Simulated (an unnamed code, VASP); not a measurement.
# Cross-check of VSe2 between VASP and the unnamed code

Aim: how closely do two programs agree when they are given the same cell, functional and k mesh?

Calculated with the unnamed code; plane waves, with VASP 6.6.1 beside it; zone-centre phonons at PBEsol, DFT+U.

The database entry behind the starting cell differs from later determinations by our own check (c about 0.5 % long), so it need not match the best structure at ambient conditions.

## 1. The structure

The structure is trigonal, space group P-3m1 (No. 164). The conventional cell has a = 3.429 Å, b = 3.429 Å, c = 6.025 Å, α = 90.00°, β = 90.00°, γ = 120.00°. Nearest to Se lie 3 V at 2.50 Å. Nearest to V lie 6 Se at 2.50 Å. Farther neighbours and most contacts between anions are not listed.

## 2. VASP: zone-centre phonons, PBEsol, DFT+U

Second derivatives magnify differences that forces hide, and they need a tight electronic threshold.

Lines of VASP's logs that name or quote its potential files are left out.

The input, INCAR:

```
SYSTEM = VSe2
PREC = Accurate
ENCUT = 450
EDIFF = 1E-08
NELM = 100
ISMEAR = 1
SIGMA = 0.15
LREAL = .FALSE.
ALGO = Normal
GGA = PS
NBANDS = 20
ISPIN = 2
MAGMOM = 0 0 2
LDAU = .TRUE.
LDAUTYPE = 2
LDAUL = -1 2
LDAUU = 0 3.25
LDAUJ = 0 0
LDAUPRINT = 1
LASPH = .TRUE.
LMAXMIX = 4
LORBIT = 11
LWAVE = .FALSE.
LCHARG = .FALSE.
KPAR = 2
IBRION = 6
NFREE = 2
POTIM = 0.015
NSW = 1
ISIF = 2
```

The input, POSCAR:

```
VSe2
1.0
    3.4287987767      0.0000000000      0.0000000000
   -1.7143993884      2.9694268451      0.0000000000
    0.0000000000      0.0000000000      6.0250333708
Se V
2 1
Direct
    0.6666666667      0.3333333333      0.7457343865
    0.3333333333      0.6666666667      0.2542656135
    0.0000000000      0.0000000000      0.0000000000
```

The input, KPOINTS:

```
Automatic mesh
0
Gamma
12 12 6
0 0 0
```

The projector-augmented-wave data sets are Se and V_sv (PBE family, release 64).

Started as:

```
$ mpirun -np 2 vasp_std
```

Numbers of over 12 decimals in the logs are rounded to 6 here.

Log:

```text
[banner, memory and clock lines left out]
running    2 mpi-ranks, on    1 nodes
 distrk:  each k-point on    1 cores,    2 groups
 distr:  one band on    1 cores,    1 groups

 POSCAR found type information on POSCAR SeV
 POSCAR found :  2 types and       3 ions
|                                                                             |
|               ----> ADVICE to this user running VASP <----                  |
|                                                                             |
|     You enforced a specific xc type in the INCAR file but a different       |
|     [... a line on the potential file left out ...]
|     I HOPE YOU KNOW WHAT YOU ARE DOING!                                     |
|                                                                             |

 LDA part: xc-table for (Slater+PW92), standard interpolation
 POSCAR, INCAR and KPOINTS ok, starting setup
 FFT: planning ... GRIDC
 FFT: planning ... GRID_SOFT
 FFT: planning ... GRID
 WAVECAR not read
 entering main loop
       N       E                     dE             d eps       ncg     rms          rms(c)
DAV:   1     0.182023259373E+03    0.18202E+03   -0.11063E+04  8272   0.105E+03
DAV:   2    -0.929077420046E+01   -0.19131E+03   -0.18559E+03  8712   0.304E+02
DAV:   3    -0.194397487218E+02   -0.10149E+02   -0.10038E+02  9436   0.678E+01
DAV:   4    -0.195622068443E+02   -0.12246E+00   -0.12234E+00  9124   0.783E+00
DAV:   5    -0.195631484113E+02   -0.94157E-03   -0.94147E-03  9536   0.754E-01    0.208E+01
DAV:   6    -0.215690059269E+02   -0.20059E+01   -0.72444E+01  8256   0.519E+01    0.253E+01
DAV:   7    -0.169830653628E+02    0.45859E+01   -0.73831E+01  9212   0.544E+01    0.869E+00
DAV:   8    -0.164132716364E+02    0.56979E+00   -0.30679E+00  8780   0.108E+01    0.369E+00
DAV:   9    -0.163693006532E+02    0.43971E-01   -0.78141E-01  9084   0.487E+00    0.158E+00
DAV:  10    -0.163860042570E+02   -0.16704E-01   -0.88898E-02  8916   0.168E+00    0.951E-01
DAV:  11    -0.163910116929E+02   -0.50074E-02   -0.66071E-02  9020   0.161E+00    0.496E-01
DAV:  12    -0.163961295814E+02   -0.51179E-02   -0.25385E-02  8804   0.706E-01    0.379E-01
DAV:  13    -0.163990329173E+02   -0.29033E-02   -0.16191E-02  9600   0.517E-01    0.247E-01
DAV:  14    -0.164006420099E+02   -0.16091E-02   -0.76474E-03  9144   0.341E-01    0.156E-01
DAV:  15    -0.164012629137E+02   -0.62090E-03   -0.46072E-03  9288   0.263E-01    0.666E-02
DAV:  16    -0.164013806634E+02   -0.11775E-03   -0.11763E-03  9172   0.162E-01    0.379E-02
DAV:  17    -0.164014050194E+02   -0.24356E-04   -0.85290E-05  8568   0.762E-02    0.141E-02
DAV:  18    -0.164014081111E+02   -0.30917E-05   -0.26405E-05  9132   0.188E-02    0.642E-03
DAV:  19    -0.164014084670E+02   -0.35591E-06   -0.57914E-06  9036   0.793E-03    0.309E-03
DAV:  20    -0.164014083034E+02    0.16361E-06   -0.77067E-07  8808   0.387E-03    0.110E-03
DAV:  21    -0.164014081978E+02    0.10557E-06   -0.60404E-08  8652   0.151E-03    0.592E-04
DAV:  22    -0.164014081797E+02    0.18088E-07   -0.55207E-09  5004   0.489E-04    0.284E-04
DAV:  23    -0.164014081654E+02    0.14288E-07   -0.35758E-09  4224   0.308E-04    0.127E-04
DAV:  24    -0.164014081679E+02   -0.24916E-08   -0.71839E-10  4132   0.154E-04
   1 F= -.16401408E+02 E0= -.16402378E+02  d E =0.290932E-02  mag=     1.0775
[...]
4 F= -.16400338E+02 E0= -.16401321E+02  d E =0.295026E-02  mag=     1.0729
[...]
5 F= -.16400345E+02 E0= -.16401299E+02  d E =0.286439E-02  mag=     1.0820
[...]
6 F= -.16400775E+02 E0= -.16401742E+02  d E =0.290173E-02  mag=     1.0775
[...]
7 F= -.16400775E+02 E0= -.16401742E+02  d E =0.290178E-02  mag=     1.0775
[...]
8 F= -.16399732E+02 E0= -.16400699E+02  d E =0.289940E-02  mag=     1.0778
 Finite differences progress:
  Degree of freedom:   4/  4
  Displacement:        1/  2
  Total:               7/  8
 bond charge predicted
       N       E                     dE             d eps       ncg     rms          rms(c)
DAV:   1    -0.163650332278E+02    0.34699E-01   -0.41399E+00 10400   0.421E+01    0.602E-01
DAV:   2    -0.163983814372E+02   -0.33348E-01   -0.36364E-01  8004   0.446E+00    0.314E-01
DAV:   3    -0.164000697491E+02   -0.16883E-02   -0.82364E-03  8952   0.861E-01    0.220E-01
DAV:   4    -0.163997656698E+02    0.30408E-03   -0.29644E-03  8848   0.451E-01    0.118E-01
DAV:   5    -0.163996890963E+02    0.76574E-04   -0.45597E-04  9036   0.264E-01    0.448E-02
DAV:   6    -0.163997296272E+02   -0.40531E-04   -0.53075E-05  8588   0.741E-02    0.223E-02
DAV:   7    -0.163997320200E+02   -0.23929E-05   -0.70901E-06  9196   0.206E-02    0.912E-03
DAV:   8    -0.163997323288E+02   -0.30876E-06   -0.10291E-06  9272   0.106E-02    0.296E-03
DAV:   9    -0.163997323934E+02   -0.64560E-07   -0.15747E-07  9120   0.491E-03    0.901E-04
DAV:  10    -0.163997323981E+02   -0.46884E-08   -0.21921E-08  6780   0.156E-03
   9 F= -.16399732E+02 E0= -.16400699E+02  d E =0.289932E-02  mag=     1.0778
 Finite differences progress:
  Degree of freedom:   4/  4
  Displacement:        2/  2
  Total:               8/  8
```

Parts of OUTCAR (step 2):

```text
ion  position               nearest neighbor table
   1  0.667  0.333  0.746-   3 2.50   3 2.50   3 2.50
   2  0.333  0.667  0.254-   3 2.50   3 2.50   3 2.50
   3  0.000  0.000  0.000-   1 2.50   2 2.50   1 2.50   2 2.50   1 2.50   2 2.50

  LATTYP: Found a hexagonal cell.
 ALAT       =     3.4287987767
 C/A-ratio  =     1.7571848811

 Subroutine GETGRP returns: Found 12 space group operations
 (whereof 12 operations were pure point group operations)

The static configuration has the point symmetry D_3d.

 Found    100 irreducible k-points:

   k-points           NKPTS =    100   k-points in BZ     NKDIM =    100   number of bands    NBANDS=     20

   dimension x,y,z NGX =    24 NGY =   24 NGZ =   42
   dimension x,y,z NGXF=    48 NGYF=   48 NGZF=   84

   ENCUT  =  450.0 eV  33.07 Ry    5.75 a.u.   5.93  5.93 10.42*2*pi/ulx,y,z

   NELECT =      25.0000    total number of electrons

 k-points in reciprocal lattice and weights: Automatic mesh
   0.00000000  0.00000000  0.00000000       0.001
   0.08333333 -0.00000000  0.00000000       0.007
   0.16666667 -0.00000000  0.00000000       0.007
   0.25000000  0.00000000  0.00000000       0.007
   0.33333333  0.00000000  0.00000000       0.007
   0.41666667  0.00000000  0.00000000       0.007
   0.50000000  0.00000000  0.00000000       0.003
   0.08333333  0.08333333  0.00000000       0.007
   0.16666667  0.08333333  0.00000000       0.014
[...]
18      11.8852      0.00000
    ...

 k-point     5 :       0.3333    0.0000    0.0000
  band No.  band energies     occupation
    ...
      9       1.2240      1.00000
     10       2.5243      1.00000
     11       3.2045      1.00000
     12       3.7396      1.00000
     13       3.7699      1.00000
     14       5.2967      0.02694
     15       5.5781     -0.00068
     16       7.6074     -0.00000
     17       8.0238     -0.00000
     18      11.4629      0.00000
    ...

 k-point     6 :       0.4167    0.0000    0.0000
  band No.  band energies     occupation
    ...
      9       1.2806      1.00000
     10       2.4572      1.00000
     11       2.5610      1.00000
     12       3.6795      1.00000
     13       3.7385      1.00000
     14       5.3075      0.00694
     15       5.4110     -0.02757
     16       7.4684     -0.00000
     17       8.0933     -0.00000
     18      11.2623      0.00000
    ...

 spin component 2
 k-point     1 :       0.0000    0.0000    0.0000
  band No.  band energies     occupation
    ...
      6      -7.8887      1.00000
      7      -0.6524      1.00000
      8       2.9529      1.00000
      9       2.9529      1.00000
     10       5.0434      1.01895
     11       5.6775     -0.00002
     12       5.6775     -0.00002
     13       6.2743     -0.00000
     14       6.2743     -0.00000
     15       6.8810     -0.00000
    ...

 k-point     2 :       0.0833   -0.0000    0.0000
  band No.  band energies     occupation
    ...
      7      -0.5475      1.00000
      8       2.7131      1.00000
      9       2.9646      1.00000
     10       4.8682      1.00538
     11       5.0699      0.98269
     12       5.2875      0.04791
     13       6.4016     -0.00000
     14       6.5897     -0.00000
     15       6.9882     -0.00000
     16       8.1746     -0.00000
    ...

 k-point     3 :       0.1667   -0.0000    0.0000
  band No.  band energies     occupation
    ...
      8       2.1663      1.00000
      9       2.9900      1.00000
     10       3.5114      1.00000
     11       4.7304      1.00008
     12       4.8366      1.00242
     13       6.3056     -0.00000
     14       6.8880     -0.00000
     15       7.2222     -0.00000
     16       8.0101     -0.00000
     17       8.3967      0.00000
    ...

 k-point     4 :       0.2500    0.0000    0.0000
  band No.  band energies     occupation
    ...
      8       1.4867      1.00000
      9       2.1945      1.00000
     10       3.0057      1.00000
     11       4.2315      1.00000
     12       4.2474      1.00000
     13       6.1193     -0.00000
     14       6.9576     -0.00000
     15       7.5122     -0.00000
     16       8.2167      0.00000
     17       8.5416      0.00000
    ...

  Total        0.0304923      0.0304923     -0.0051460     -0.0000000     -0.0000000      0.0000000
  in kB        0.7963909      0.7963909     -0.1344009     -0.0000000     -0.0000000      0.0000000
  external PRESSURE =       0.4861270 kB  Pullay stress =       0.0000000 kB

  energy-cutoff  :      450.00
  volume of cell :       61.34
      direct lattice vectors                 reciprocal lattice vectors
     3.428798777  0.000000000  0.000000000     0.291647328  0.168382663  0.000000000
    -1.714399388  2.969426845  0.000000000     0.000000000  0.336765326  0.000000000
     0.000000000  0.000000000  6.025033371     0.000000000  0.000000000  0.165974184

 POSITION                                       TOTAL-FORCE (eV/Angst)
 -----------------------------------------------------------------------------------
      1.71440      0.98981      4.49307         0.000000     -0.000000     -0.113439
     -0.00000      1.97962      1.53196        -0.000000      0.000000     -0.110255
      0.00000      0.00000     -0.01500         0.000000     -0.000000      0.223695
 -----------------------------------------------------------------------------------
    total drift:                               -0.000000      0.000000     -0.000210

  FREE ENERGIE OF THE ION-ELECTRON SYSTEM (eV)
  ---------------------------------------------------
  free  energy   TOTEN  =       -16.3997323981 eV

  energy  without entropy=      -16.4026317229  energy(sigma->0) =      -16.40069884

 Eigenvectors and eigenvalues of the dynamical matrix
 ----------------------------------------------------

   1 f  =    9.727753 THz    61.121277 2PiTHz  324.482924 cm-1    40.230737 meV
             X         Y         Z           dx          dy          dz
      1.714399  0.989809  4.493075    -0.000000    0.000000   -0.349314
     -0.000000  1.979618  1.531959    -0.000000    0.000000   -0.349314
      0.000000  0.000000  0.000000     0.000000    0.000000    0.869459

   2 f  =    5.967787 THz    37.496710 2PiTHz  199.063939 cm-1    24.680772 meV
             X         Y         Z           dx          dy          dz
      1.714399  0.989809  4.493075    -0.000000    0.000000   -0.707107
     -0.000000  1.979618  1.531959    -0.000000    0.000000    0.707107
      0.000000  0.000000  0.000000     0.000000   -0.000000    0.000000

   3 f  =    5.956444 THz    37.425438 2PiTHz  198.685570 cm-1    24.633860 meV
             X         Y         Z           dx          dy          dz
      1.714399  0.989809  4.493075    -0.213501    0.275006    0.000000
     -0.000000  1.979618  1.531959    -0.213501    0.275006   -0.000000
      0.000000  0.000000  0.000000     0.533757   -0.687519    0.000000

   4 f  =    5.956444 THz    37.425438 2PiTHz  198.685570 cm-1    24.633860 meV
             X         Y         Z           dx          dy          dz
      1.714399  0.989809  4.493075    -0.275006   -0.213501    0.000000
     -0.000000  1.979618  1.531959    -0.275006   -0.213501   -0.000000
      0.000000  0.000000  0.000000     0.687519    0.533757    0.000000

   5 f  =    4.098588 THz    25.752190 2PiTHz  136.714190 cm-1    16.950392 meV
             X         Y         Z           dx          dy          dz
      1.714399  0.989809  4.493075    -0.433623    0.558544    0.000000
     -0.000000  1.979618  1.531959     0.433623   -0.558544   -0.000000
      0.000000  0.000000  0.000000     0.000000   -0.000000    0.000000

   6 f  =    4.098588 THz    25.752190 2PiTHz  136.714190 cm-1    16.950392 meV
             X         Y         Z           dx          dy          dz
      1.714399  0.989809  4.493075     0.558544    0.433623    0.000000
     -0.000000  1.979618  1.531959    -0.558544   -0.433623   -0.000000
      0.000000  0.000000  0.000000     0.000000   -0.000000    0.000000

   7 f/i=    0.001603 THz     0.010073 2PiTHz    0.053475 cm-1     0.006630 meV
             X         Y         Z           dx          dy          dz
      1.714399  0.989809  4.493075     0.000000   -0.000000    0.614801
     -0.000000  1.979618  1.531959     0.000000   -0.000000    0.614801
      0.000000  0.000000  0.000000    -0.000000    0.000000    0.494005

   8 f/i=    0.010256 THz     0.064438 2PiTHz    0.342091 cm-1     0.042414 meV
             X         Y         Z           dx          dy          dz
      1.714399  0.989809  4.493075     0.535059    0.304140    0.000000
     -0.000000  1.979618  1.531959     0.535059    0.304140   -0.000000
      0.000000  0.000000  0.000000     0.428044    0.243310    0.000000

   9 f/i=    0.010256 THz     0.064438 2PiTHz    0.342091 cm-1     0.042414 meV
             X         Y         Z           dx          dy          dz
      1.714399  0.989809  4.493075     0.304140   -0.535059    0.000000
     -0.000000  1.979618  1.531959     0.304140   -0.535059   -0.000000
      0.000000  0.000000  0.000000     0.243310   -0.428044    0.000000

 ELASTIC MODULI CONTR FROM IONIC RELAXATION (kBar)
 Direction    XX          YY          ZZ          XY          YZ          ZX
 --------------------------------------------------------------------------------
 XX        -243.5755   -243.5722   -529.4594      0.0000      0.9538     -0.0000
 YY        -243.5722   -243.5755   -529.4594      0.0000     -0.9538      0.0000
 ZZ        -529.4594   -529.4594  -1150.8924      0.0000     -0.0000     -0.0000
 XY           0.0000      0.0000      0.0000     -0.0017      0.0000      0.9538
 YZ           0.9538     -0.9538     -0.0000      0.0000   -550.8610      0.0000
 ZX          -0.0000      0.0000     -0.0000      0.9538      0.0000   -550.8787
 --------------------------------------------------------------------------------

 total charge
# of ion       s       p       d       tot
------------------------------------------
    1        1.479   2.329   0.043   3.852
    2        1.479   2.329   0.043   3.852
    3        2.250   6.217   2.926  11.393
--------------------------------------------------
tot          5.208  10.876   3.012  19.096

 magnetization (x)
# of ion       s       p       d       tot
------------------------------------------
    1       -0.004  -0.155   0.006  -0.153
    2       -0.004  -0.155   0.006  -0.153
    3        0.019   0.007   1.349   1.375
--------------------------------------------------
tot          0.011  -0.303   1.361   1.069

[... 2 further parts left out ...]
```

CONTCAR:

```
VSe2
   1.00000000000000
     3.4287987766999999    0.0000000000000000    0.0000000000000000
    -1.7143993883999999    2.9694268451000001    0.0000000000000000
     0.0000000000000000    0.0000000000000000    6.0250333708000001
  Se              V
     2     1
Direct
     0.6666666667000030    0.3333333332999970    0.7457343864999970
     0.3333333332999970    0.6666666667000030    0.2542656135000030
     0.0000000000000000    0.0000000000000000   -0.0024896127667436
```

[end of part 1 of 2]

[Lines on the potential files, build, host, timing and source positions are cut from VASP's logs without a mark.]

[Logs are printed without paths, hosts, clocks, repeated set-up lines and the standing remarks that a program may print on its own settings, such as how far it seeks lower states.]

[Hosts, paths, dates, database ids (printed as entryN), source tags and the programs' standing remarks are cut or masked in the printed files.]
